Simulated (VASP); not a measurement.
# ZrO2: O into a neighbouring O vacancy, part 5 of 7

How hard is this move in ZrO2: O into a neighbouring O vacancy? Both ends are relaxed first, then a band of images between them. The start is a computed cell from the Materials Project.

VASP 6.6.1; PBEsol; plane waves and PAW (Zr_sv, O).

So far. Step 2 (Relax the host): The run ended after 3 ionic steps, 0.005 eV below its first step, once forces and stress met EDIFFG = -0.02. Step 3 (Relax the start): The run ended after 29 ionic steps, 3.542 eV below its first step, once the forces on the free atoms met EDIFFG = -0.05.

## Step 4: Relax the end (continued)

The steps of the relaxation (22 of 28):

```csv
step,energy less that of the first step (eV),largest force (eV/Å)
1,0.0000,4.8913
2,-2.2705,1.5049
4,-2.9075,0.7776
5,-3.0710,1.0950
6,-3.3381,0.8404
7,-3.3514,0.7736
9,-3.5051,0.5407
10,-3.5768,0.3684
11,-3.5853,0.6157
13,-3.6757,0.4065
14,-3.7222,0.3208
15,-3.7343,0.3486
16,-3.7541,0.1892
18,-3.7623,0.1213
19,-3.7629,0.1296
20,-3.7669,0.1072
22,-3.7705,0.0702
23,-3.7712,0.0977
24,-3.7734,0.0624
25,-3.7736,0.0763
27,-3.7745,0.0505
28,-3.7750,0.0278
```

The atoms that moved most (Å):

```csv
atom,dx,dy,dz,length
O35,-0.318,-0.263,0.209,0.463
O19,-0.347,0.022,0.000,0.348
O15,0.322,-0.088,0.086,0.345
O18,-0.056,0.317,0.106,0.339
O16,0.031,-0.334,0.019,0.336
O25,-0.032,-0.073,-0.256,0.268
O33,0.138,0.191,-0.092,0.253
O22,0.042,0.026,0.235,0.241
```

The relaxed structure:

```cif
data_structure
_symmetry_space_group_name_H-M 'P 1'
_symmetry_Int_Tables_number 1
_cell_length_a 7.1661
_cell_length_b 7.1661
_cell_length_c 10.7492
_cell_angle_alpha 60.000
_cell_angle_beta 60.000
_cell_angle_gamma 60.000
_cell_volume 390.32
loop_
_atom_site_label
_atom_site_type_symbol
_atom_site_fract_x
_atom_site_fract_y
_atom_site_fract_z
_atom_site_occupancy
Zr1 Zr 0.00028 0.00122 0.99570 1
Zr2 Zr 0.99218 0.99310 0.33140 1
Zr3 Zr 0.98840 0.98921 0.68514 1
Zr4 Zr 0.99938 0.49507 0.00505 1
Zr5 Zr 0.99120 0.51877 0.33071 1
Zr6 Zr 0.00200 0.49952 0.66849 1
Zr7 Zr 0.49408 0.00057 0.00496 1
Zr8 Zr 0.51779 0.99213 0.33079 1
Zr9 Zr 0.49865 0.00261 0.66843 1
Zr10 Zr 0.48907 0.49019 0.01572 1
Zr11 Zr 0.49163 0.49232 0.34581 1
Zr12 Zr 0.49553 0.49610 0.66650 1
O13 O 0.36976 0.37006 0.58592 1
O14 O 0.37627 0.37788 0.92734 1
O15 O 0.34038 0.92200 0.26221 1
O16 O 0.33588 0.91368 0.56386 1
O17 O 0.40861 0.84757 0.91146 1
O18 O 0.92065 0.34181 0.26172 1
O19 O 0.91279 0.33634 0.56347 1
O20 O 0.84650 0.40967 0.91196 1
O21 O 0.87163 0.87275 0.25757 1
O22 O 0.89740 0.89878 0.57146 1
O23 O 0.86487 0.86530 0.91665 1
O24 O 0.12281 0.12326 0.07032 1
O25 O 0.35190 0.35278 0.25753 1
O26 O 0.12295 0.12456 0.76127 1
O27 O 0.11084 0.64572 0.08104 1
O28 O 0.13225 0.62427 0.41420 1
O29 O 0.13637 0.60712 0.75562 1
O30 O 0.64462 0.11171 0.08085 1
O31 O 0.62343 0.13334 0.41397 1
O32 O 0.60630 0.13715 0.75603 1
O33 O 0.61571 0.61759 0.11179 1
O34 O 0.62081 0.62171 0.41632 1
O35 O 0.64493 0.64511 0.69961 1
```

Numbers from this step:

```yaml
electronic_cycles: 276
free_energy_toten: -369.3305 eV
fermi_energy: 6.862 eV
gap_on_the_k_mesh: 3.944 eV
least_direct_gap_on_the_k_mesh: 3.944 eV
```

The run ended after 28 ionic steps, 3.775 eV below its first step, once the forces on the free atoms met EDIFFG = -0.05.

Measured cost of this study's runs, whether or not they are used above (VASP, PBEsol), all on 6 MPI ranks of Intel Xeon Platinum 8259CL at 2.50GHz (Skylake/Cascade Lake), shared host:

| run | formula | atoms | charge | k-mesh | cutoff | runs | wall time |
| --- | --- | --- | --- | --- | --- | --- | --- |
| cell relaxation | ZrO2 | 3 | 0 | 6×6×6 | 520 eV | 1 | 21 s |
| relaxation of atoms | Zr12O23 | 35 | +2 | 2×2×2 | 400 eV | 2 | 37 to 43 min each |
| nudged elastic band | Zr12O23 | 35 | +2 | 2×2×2 | 400 eV | 1 | 49 min |

[end of part 5 of 7]

[Lines on the potential files, build, host, timing and source positions are cut from VASP's logs without a mark.]

[Logs are printed without paths, hosts, clocks, repeated set-up lines and the standing remarks that a program may print on its own settings, such as how far it seeks lower states.]

[Hosts, paths, dates, database ids (printed as entryN), source tags and the programs' standing remarks are cut or masked in the printed files.]

[Runs that stopped without an error message from VASP are left out.]
